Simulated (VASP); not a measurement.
# PbS with r2SCAN: from relaxation to properties, part 4 of 5

What structure does PbS take at this level, and what are its properties? The start is a computed cell from the Materials Project.

VASP 6.6.1, plane waves and PAW; the level of theory is named at each step.

So far, gap on the k-mesh (eV): step 2 (full relaxation (r2SCAN)) 0.701; step 3 (single point with fields (r2SCAN)) 0.701; step 5 (total and projected DOS (r2SCAN)) 0.694. The relaxed cell has a, b, c = 8.432, 4.222, 5.990 Å (conventional setting).

## (6) Field gradients at the nuclei (r2SCAN)

Level of this step: r2SCAN; plane waves and PAW (Pb_d, S) (VASP).

Field gradients probe how far the charge around each nucleus departs from cubic symmetry; LASPH keeps the non-spherical terms inside the spheres.

INCAR

```
SYSTEM = PbS
PREC = Accurate
ENCUT = 400
EDIFF = 1E-07
NELM = 100
ISMEAR = 0
SIGMA = 0.05
LREAL = .FALSE.
ALGO = Normal
METAGGA = R2SCAN
LASPH = .TRUE.
NBANDS = 49
LORBIT = 11
LWAVE = .FALSE.
LCHARG = .FALSE.
KPAR = 4
LEFG = .TRUE.
```

POSCAR

```
PbS
1.0
    8.4317195005      0.0000000000      0.0000000000
    0.0000000000      4.2223941724      0.0000000000
    0.0000000000      0.0000000000      5.9900635911
Pb S
4 4
Direct
    0.1238985328      0.7500000000      0.7500778889
    0.6238985328      0.7500000000      0.7499221111
    0.8761014672      0.2500000000      0.2499221111
    0.3761014672      0.2500000000      0.2500778889
    0.8747798565      0.2500000000      0.7508476939
    0.3747798565      0.2500000000      0.7491523061
    0.1252201435      0.7500000000      0.2491523061
    0.6252201435      0.7500000000      0.2508476939
```

KPOINTS

```
Automatic mesh
0
Gamma
3 5 4
0 0 0
```

The projector-augmented-wave data sets are Pb_d and S (PBE family, release 64).

Command:

```console
mpirun -np 4 vasp_std
```

The program printed:

```text
[... set-up lines as in an earlier step ...]
 entering main loop
       N       E                     dE             d eps       ncg     rms          rms(c)
DAV:   1     0.642261898363E+03    0.64226E+03   -0.32407E+04  1764   0.150E+03
DAV:   2    -0.163526731735E+03   -0.80579E+03   -0.77748E+03  1838   0.441E+02
DAV:   3    -0.276002070579E+03   -0.11248E+03   -0.10801E+03  2324   0.196E+02
DAV:   4    -0.282507544043E+03   -0.65055E+01   -0.64217E+01  2157   0.484E+01
DAV:   5    -0.282824927710E+03   -0.31738E+00   -0.31714E+00  2267   0.954E+00    0.936E+00
DAV:   6    -0.262368566413E+03    0.20456E+02   -0.94445E+00  2356   0.338E+01    0.753E+00
DAV:   7    -0.262363624072E+03    0.49423E-02   -0.14724E+00  2142   0.615E+00    0.424E+00
DAV:   8    -0.262425171525E+03   -0.61547E-01   -0.92104E-02  2155   0.300E+00    0.119E+00
DAV:   9    -0.262434586875E+03   -0.94153E-02   -0.19003E-02  2230   0.937E-01    0.380E-01
DAV:  10    -0.262434496798E+03    0.90076E-04   -0.38973E-03  2358   0.591E-01    0.138E-01
DAV:  11    -0.262435373597E+03   -0.87680E-03   -0.22690E-03  2000   0.335E-01    0.272E-01
DAV:  12    -0.262435070197E+03    0.30340E-03   -0.93594E-04  2200   0.325E-01    0.307E-02
DAV:  13    -0.262435059356E+03    0.10841E-04   -0.14887E-04  2311   0.102E-01    0.270E-02
DAV:  14    -0.262435058264E+03    0.10920E-05   -0.75743E-06  2328   0.271E-02    0.165E-02
DAV:  15    -0.262435058521E+03   -0.25692E-06   -0.10846E-06  2414   0.939E-03    0.118E-03
DAV:  16    -0.262435058217E+03    0.30403E-06   -0.64139E-08  1240   0.217E-03    0.508E-04
DAV:  17    -0.262435058079E+03    0.13757E-06   -0.44171E-08  1246   0.107E-03    0.111E-04
DAV:  18    -0.262435058090E+03   -0.10712E-07   -0.14267E-08  1224   0.979E-04
ion   1
     0.0000000    -0.0000000     0.0000000     0.0065906    -0.0057214    -0.0083211
     0.0000688    -0.0000000     0.0000000     0.0065906    -0.0057214    -0.0083211
     0.0000947    -0.0000000     0.0000000     0.0065906    -0.0057214    -0.0083211
     0.0001304    -0.0000000     0.0000000     0.0065906    -0.0057214    -0.0083211
     0.0001796    -0.0000000     0.0000000     0.0065906    -0.0057214    -0.0083211

     0.0000000     0.0000000    -0.0000000   -15.2980745    -0.5070980     0.8014652
     0.0000688     0.0000000    -0.0000000   -15.2716782    -0.5065912     0.7995964
     0.0000947     0.0000000    -0.0000000   -15.2593777    -0.5063669     0.7987102
     0.0001304     0.0000000    -0.0000000   -15.2408034    -0.5060357     0.7973623
     0.0001796     0.0000000    -0.0000000   -15.2128774    -0.5055490     0.7953213

ion   2
     0.0000000    -0.0000000     0.0000000     0.0065906     0.0057214    -0.0083211
     0.0000688    -0.0000000     0.0000000     0.0065906     0.0057214    -0.0083211
     0.0000947    -0.0000000     0.0000000     0.0065906     0.0057214    -0.0083211
     0.0001304    -0.0000000     0.0000000     0.0065906     0.0057214    -0.0083211
     0.0001796    -0.0000000     0.0000000     0.0065906     0.0057214    -0.0083211

     0.0000000     0.0000000    -0.0000000   -15.2980745     0.5070980     0.8014652
     0.0000688     0.0000000    -0.0000000   -15.2716782     0.5065912     0.7995964
     0.0000947     0.0000000    -0.0000000   -15.2593777     0.5063669     0.7987102
     0.0001304     0.0000000    -0.0000000   -15.2408034     0.5060357     0.7973623
     0.0001796     0.0000000    -0.0000000   -15.2128774     0.5055490     0.7953213

ion   3
     0.0000000    -0.0000000     0.0000000     0.0065906    -0.0057214    -0.0083211
     0.0000688    -0.0000000     0.0000000     0.0065906    -0.0057214    -0.0083211
     0.0000947    -0.0000000     0.0000000     0.0065906    -0.0057214    -0.0083211
     0.0001304    -0.0000000     0.0000000     0.0065906    -0.0057214    -0.0083211
     0.0001796    -0.0000000     0.0000000     0.0065906    -0.0057214    -0.0083211

     0.0000000     0.0000000     0.0000000   -15.2980745    -0.5070980     0.8014652
     0.0000688     0.0000000     0.0000000   -15.2716782    -0.5065912     0.7995964
     0.0000947     0.0000000     0.0000000   -15.2593777    -0.5063669     0.7987102
     0.0001304     0.0000000     0.0000000   -15.2408034    -0.5060357     0.7973623
     0.0001796     0.0000000     0.0000000   -15.2128774    -0.5055490     0.7953213

ion   4
     0.0000000    -0.0000000     0.0000000     0.0065906     0.0057214    -0.0083211
     0.0000688    -0.0000000     0.0000000     0.0065906     0.0057214    -0.0083211
     0.0000947    -0.0000000     0.0000000     0.0065906     0.0057214    -0.0083211
     0.0001304    -0.0000000     0.0000000     0.0065906     0.0057214    -0.0083211
     0.0001796    -0.0000000     0.0000000     0.0065906     0.0057214    -0.0083211

     0.0000000     0.0000000     0.0000000   -15.2980745     0.5070980     0.8014652
     0.0000688     0.0000000     0.0000000   -15.2716782     0.5065912     0.7995964
     0.0000947     0.0000000     0.0000000   -15.2593777     0.5063669     0.7987102
     0.0001304     0.0000000     0.0000000   -15.2408034     0.5060357     0.7973623
     0.0001796     0.0000000     0.0000000   -15.2128774     0.5055490     0.7953213

ion   5
     0.0000000    -0.0000000     0.0000000     0.0509204    -0.0004183     0.0182837
     0.0000369    -0.0000000     0.0000000     0.0509204    -0.0004183     0.0182837
     0.0000508    -0.0000000     0.0000000     0.0509204    -0.0004183     0.0182837
     0.0000700    -0.0000000     0.0000000     0.0509204    -0.0004183     0.0182837
     0.0000964    -0.0000000     0.0000000     0.0509204    -0.0004183     0.0182837

     0.0000000    -0.0000000     0.0000000     0.8943138    -0.0117510     0.2901471
     0.0000369    -0.0000000     0.0000000     0.8943112    -0.0117510     0.2901463
     0.0000508    -0.0000000     0.0000000     0.8943097    -0.0117509     0.2901458
     0.0000700    -0.0000000     0.0000000     0.8943071    -0.0117509     0.2901449
     0.0000964    -0.0000000     0.0000000     0.8943028    -0.0117508     0.2901435

ion   6
     0.0000000    -0.0000000     0.0000000     0.0509204     0.0004183     0.0182837
     0.0000369    -0.0000000     0.0000000     0.0509204     0.0004183     0.0182837
     0.0000508    -0.0000000     0.0000000     0.0509204     0.0004183     0.0182837
     0.0000700    -0.0000000     0.0000000     0.0509204     0.0004183     0.0182837
     0.0000964    -0.0000000     0.0000000     0.0509204     0.0004183     0.0182837

     0.0000000    -0.0000000     0.0000000     0.8943138     0.0117510     0.2901471
     0.0000369    -0.0000000     0.0000000     0.8943112     0.0117510     0.2901463
     0.0000508    -0.0000000     0.0000000     0.8943097     0.0117509     0.2901458
     0.0000700    -0.0000000     0.0000000     0.8943071     0.0117509     0.2901449
     0.0000964    -0.0000000     0.0000000     0.8943028     0.0117508     0.2901435

ion   7
     0.0000000    -0.0000000    -0.0000000     0.0509204    -0.0004183     0.0182837
     0.0000369    -0.0000000    -0.0000000     0.0509204    -0.0004183     0.0182837
     0.0000508    -0.0000000    -0.0000000     0.0509204    -0.0004183     0.0182837
     0.0000700    -0.0000000    -0.0000000     0.0509204    -0.0004183     0.0182837
     0.0000964    -0.0000000    -0.0000000     0.0509204    -0.0004183     0.0182837

     0.0000000    -0.0000000    -0.0000000     0.8943138    -0.0117510     0.2901471
     0.0000369    -0.0000000    -0.0000000     0.8943112    -0.0117510     0.2901463
     0.0000508    -0.0000000    -0.0000000     0.8943097    -0.0117509     0.2901458
     0.0000700    -0.0000000    -0.0000000     0.8943071    -0.0117509     0.2901449
     0.0000964    -0.0000000    -0.0000000     0.8943028    -0.0117508     0.2901435

ion   8
     0.0000000    -0.0000000    -0.0000000     0.0509204     0.0004183     0.0182837
     0.0000369    -0.0000000    -0.0000000     0.0509204     0.0004183     0.0182837
     0.0000508    -0.0000000    -0.0000000     0.0509204     0.0004183     0.0182837
     0.0000700    -0.0000000    -0.0000000     0.0509204     0.0004183     0.0182837
     0.0000964    -0.0000000    -0.0000000     0.0509204     0.0004183     0.0182837

     0.0000000    -0.0000000    -0.0000000     0.8943138     0.0117510     0.2901471
     0.0000369    -0.0000000    -0.0000000     0.8943112     0.0117510     0.2901463
     0.0000508    -0.0000000    -0.0000000     0.8943097     0.0117509     0.2901458
     0.0000700    -0.0000000    -0.0000000     0.8943071     0.0117509     0.2901449
     0.0000964    -0.0000000    -0.0000000     0.8943028     0.0117508     0.2901435

   1 F= -.26243506E+03 E0= -.26243506E+03  d E =-.900946E-16
```

The job ended after 97 s (4 MPI ranks of Intel Xeon 6975P-C (Granite Rapids), shared host; peak memory 1.2 GiB; 6 min of CPU time).

From OUTCAR (step 6):

```text
   NELECT =      80.0000    total number of electrons

 E-fermi :   5.6664

 k-point     1 :       0.0000    0.0000    0.0000
  band No.  band energies     occupation
    ...
     36       3.2185      2.00000
     37       3.4679      2.00000
     38       3.4803      2.00000
     39       4.6206      2.00000
     40       4.6423      2.00000
     41       7.1200      0.00000
     42       7.1267      0.00000
     43       8.1020      0.00000
     44       8.1040      0.00000
     45       9.6677      0.00000
    ...

  Total        0.0357444     -0.0391734     -0.0269454      0.0000000     -0.0000000      0.0000000
  in kB        0.2685424     -0.2943034     -0.2024366      0.0000000     -0.0000000      0.0000000
  external PRESSURE =      -0.0760659 kB  Pullay stress =       0.0000000 kB

 POSITION                                       TOTAL-FORCE (eV/Angst)
 -----------------------------------------------------------------------------------
      1.04468      3.16680      4.49301         0.010298     -0.000000     -0.000503
      5.26054      3.16680      4.49208         0.010298     -0.000000      0.000503
      7.38704      1.05560      1.49705        -0.010298      0.000000      0.000503
      3.17118      1.05560      1.49798        -0.010298     -0.000000     -0.000503
      7.37590      1.05560      4.49763         0.001915      0.000000     -0.005616
      3.16004      1.05560      4.48747         0.001915      0.000000      0.005616
      1.05582      3.16680      1.49244        -0.001915      0.000000      0.005616
      5.27168      3.16680      1.50259        -0.001915     -0.000000     -0.005616
 -----------------------------------------------------------------------------------
    total drift:                               -0.000000      0.000000      0.000000

  FREE ENERGIE OF THE ION-ELECTRON SYSTEM (eV)
  ---------------------------------------------------
  free  energy   TOTEN  =      -262.4350580899 eV

  energy  without entropy=     -262.4350580899  energy(sigma->0) =     -262.43505809

 Electric field gradients after diagonalization (V/A^2)
 (convention: |V_zz| > |V_xx| > |V_yy|)
----------------------------------------------------------------------
 ion       V_xx      V_yy      V_zz     asymmetry (V_yy - V_xx)/ V_zz
----------------------------------------------------------------------
   1     -10.532    -8.777    19.309       0.091
   2     -10.532    -8.777    19.309       0.091
   3     -10.532    -8.777    19.309       0.091
   4     -10.532    -8.777    19.309       0.091
   5       0.900     0.275    -1.175       0.531
   6       0.900     0.275    -1.175       0.531
   7       0.900     0.275    -1.175       0.531
   8       0.900     0.275    -1.175       0.531
----------------------------------------------------------------------

[... 10 parts as in an earlier step ...]

[... 7 further parts left out ...]
```

This step gave:

```
SCF cycles                     : 18
bands                          : 49
irreducible k-points           : 18
free energy (TOTEN)            : -262.4351 eV
Fermi energy                   : 5.666 eV
pressure                       : -0.007607 GPa
valence top at k               : 0, 0, 0.5
gap on the k-mesh              : 0.7013 eV
least direct gap on the k-mesh : 0.7013 eV
```

Electric field gradients, by row:

```
atom  Vxx (V/Å²)  Vyy (V/Å²)  Vzz (V/Å²)  asymmetry
 Pb1      -10.53      -8.777       19.31      0.091
 Pb2      -10.53      -8.777       19.31      0.091
 Pb3      -10.53      -8.777       19.31      0.091
 Pb4      -10.53      -8.777       19.31      0.091
  S5         0.9       0.275      -1.175      0.531
  S6         0.9       0.275      -1.175      0.531
  S7         0.9       0.275      -1.175      0.531
  S8         0.9       0.275      -1.175      0.531
```

The largest gradient, 19.31 V/Å², sits on Pb1 and like sites; the stable nuclei of Pb have no quadrupole moment in their ground state, so NMR and NQR don't see it.

(Continued in part 5 of 5.)

[Lines on the potential files, build, host, timing and source positions are cut from VASP's logs without a mark.]

[Logs are printed without paths, hosts, clocks, repeated set-up lines and the standing remarks that a program may print on its own settings, such as how far it seeks lower states.]

[Hosts, paths, dates, database ids (printed as entryN), source tags and the programs' standing remarks are cut or masked in the printed files.]

[A measured line is paired with the nearest computed mode of its activity, which favours agreement.]

[In band tables of VASP the shares of atoms and orbitals are scaled to a sum of 1 inside the atoms' spheres.]
